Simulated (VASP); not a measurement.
# ZrHg3 (Pm-3m) in VASP: notebook, part 2 of 2

VASP 6.6.1. Earlier steps stand in the parts before.

**4. Electric field gradients, PBEsol (20.59 Å³/atom)**

This run uses another cell than the first one, of 20.59 Å³/atom.

File INCAR:

```
ALGO     = Normal         # electronic algorithm
EDIFF    = 1E-8           # SCF threshold, eV
ENCUT    = 520            # plane-wave cutoff, eV
GGA      = PS             # functional
ISIF     = 2              # what is computed and relaxed
ISMEAR   = -1             # smearing method
LASPH    = T              # aspherical terms in the spheres
LCHARG   = F              # write CHGCAR
LEFG     = T            
LREAL    = F              # projectors in reciprocal space
LWAVE    = F              # write WAVECAR
NBANDS   = 32             # bands
NELM     = 100            # most SCF steps
PREC     = Accurate       # precision mode
SIGMA    = 0.05           # smearing width, eV
```

File KPOINTS:

```
k-points
0
Gamma
  8 8 8
```

File POSCAR:

```
ZrHg3
1.0
    4.3506005598      0.0000000000      0.0000000000
    0.0000000000      4.3506005598      0.0000000000
    0.0000000000      0.0000000000      4.3506005598
Zr Hg
1 3
Direct
    0.0000000000      0.0000000000      0.0000000000
    0.0000000000      0.5000000000      0.5000000000
    0.5000000000      0.0000000000      0.5000000000
    0.5000000000      0.5000000000      0.0000000000
```

Potentials or basis: VASP PAW PBE potentials, release 64 (Zr_sv, Hg).

Command:

```sh
cat potpaw_PBE.64/Zr_sv/POTCAR potpaw_PBE.64/Hg/POTCAR > POTCAR
mpirun -np 1 vasp_std > vasp.out
```

OUTCAR:

```text
EDIFF = 1E-8
   ENCUT = 520
   GGA = PS
   ISIF = 2
   ISMEAR = -1
   LASPH = T
   LREAL = F
   NELM = 100
   PREC = Accurate

 ion  position               nearest neighbor table
   1  0.000  0.000  0.000-   2 3.08   3 3.08   4 3.08   2 3.08   3 3.08   2 3.08   4 3.08   2 3.08
                             3 3.08   4 3.08   3 3.08   4 3.08
   2  0.000  0.500  0.500-   1 3.08   3 3.08   4 3.08   1 3.08   4 3.08   1 3.08   3 3.08   1 3.08
                             3 3.08   4 3.08   4 3.08   3 3.08
   3  0.500  0.000  0.500-   1 3.08   2 3.08   4 3.08   1 3.08   4 3.08   2 3.08   4 3.08   4 3.08
                             1 3.08   2 3.08   1 3.08   2 3.08
   4  0.500  0.500  0.000-   1 3.08   2 3.08   3 3.08   2 3.08   3 3.08   1 3.08   3 3.08   3 3.08
                             1 3.08   2 3.08   2 3.08   1 3.08

  LATTYP: Found a simple cubic cell.
 ALAT       =     4.3506005598
[... 1071 lines left out ...]
   1       0.000     0.000     0.000    -0.000    -0.000    -0.000
   2     217.231  -108.615  -108.615    -0.000    -0.000     0.000
   3    -108.615   217.231  -108.615    -0.000    -0.000    -0.000
   4    -108.615  -108.615   217.231    -0.000     0.000     0.000
---------------------------------------------------------------------

 Electric field gradients after diagonalization (V/A^2)
 (convention: |V_zz| > |V_xx| > |V_yy|)
----------------------------------------------------------------------
 ion       V_xx      V_yy      V_zz     asymmetry (V_yy - V_xx)/ V_zz
----------------------------------------------------------------------
   1       0.000     0.000     0.000      -0.236
   2    -108.615  -108.615   217.231       0.000
   3    -108.615  -108.615   217.231       0.000
   4    -108.615  -108.615   217.231       0.000
----------------------------------------------------------------------

           NMR quadrupolar parameters

 Cq : quadrupolar parameter    Cq=e*Q*V_zz/h
 eta: asymmetry parameters     (V_yy - V_xx)/ V_zz
 Q  : nuclear electric quadrupole moment in mb (millibarn)
----------------------------------------------------------------------
 ion       Cq(MHz)       eta       Q (mb)
----------------------------------------------------------------------
   1       0.000      -0.236       1.000
   2       0.525       0.000       1.000
   3       0.525       0.000       1.000
   4       0.525       0.000       1.000
----------------------------------------------------------------------
```

stdout:

```text
POSCAR found type information on POSCAR ZrHg
 POSCAR found :  2 types and       4 ions
 scaLAPACK will be used
 -----------------------------------------------------------------------------
|                                                                             |
|                                                                             |
|     You enforced a specific xc type in the INCAR file but a different       |
|     I HOPE YOU KNOW WHAT YOU ARE DOING!                                     |
|                                                                             |
 -----------------------------------------------------------------------------

 LDA part: xc-table for (Slater+PW92), standard interpolation
 POSCAR, INCAR and KPOINTS ok, starting setup
 FFT: planning ... GRIDC
 FFT: planning ... GRID_SOFT
 FFT: planning ... GRID
 WAVECAR not read
 entering main loop
ion   1

ion   2

ion   3

ion   4
```

It took 31 s on 1 thread of Intel Xeon 6975P-C (Granite Rapids), shared host; peak memory 0.22 GiB.

What came out:

```
Free energy                             : -11.5531 eV
Pressure                                : 1.3 GPa
Band gap on the k mesh                  : zero (bands 24 and 25 overlap by 2.09 eV)
Largest electric field gradient by atom : Zr +0.0; Hg +217.2 V/Å²
```

Levels at points of the mesh, in eV from the Fermi level:
```
           k point  band 22  band 23  band 24  band 25  band 26  band 27
(0.00, 0.00, 0.00)    -0.88     0.05     0.05     0.05     2.23     2.23
(0.50, 0.00, 0.00)    -0.52    -0.52    -0.15     0.66     1.49     2.09
(0.50, 0.50, 0.00)    -3.58    -3.01     0.18     0.18     1.70     2.59
(0.50, 0.50, 0.50)    -2.65    -2.27    -1.28    -1.28    -1.28     2.29
```

Electric field gradients, principal values (V/Å²):
```tsv
atom	least	middle	greatest (by size)
1 Zr	0.000	0.000	0.000
2 Hg	-108.615	-108.615	217.231
3 Hg	-108.615	-108.615	217.231
4 Hg	-108.615	-108.615	217.231
```

Caveat: without QUAD_EFG the Cq values of the log hold for a quadrupole moment of 1 mb, not for the nuclei; the PAW data sets were made with another functional, which shifts forces and pressure a little; spin-orbit coupling is left out, which moves the levels of the heavy elements.

**5. Summary**

```tsv
cell	gap on the mesh (eV)	pressure (GPa)
a = 4.423 Å, 4 atoms	none	-3.4
a = 4.306 Å, 4 atoms	none	5.0
a = 4.351 Å, 4 atoms	none	1.3
```

Alike in all rows: task electric field gradients; level PBEsol; potentials or basis VASP PAW PBE potentials, release 64 (Zr_sv, Hg); no spin polarisation; k mesh 8 × 8 × 8; cutoff (eV) 520; smearing fermi-dirac 0.05 eV.

Caveats: the PAW data sets were made with another functional, which shifts forces and pressure a little; spin-orbit coupling is left out, which moves the levels of the heavy elements; the cell stands under tension (at least some runs); the cell stands under pressure (at least some runs).

Absolute energies hang on the potentials; compare differences alone.
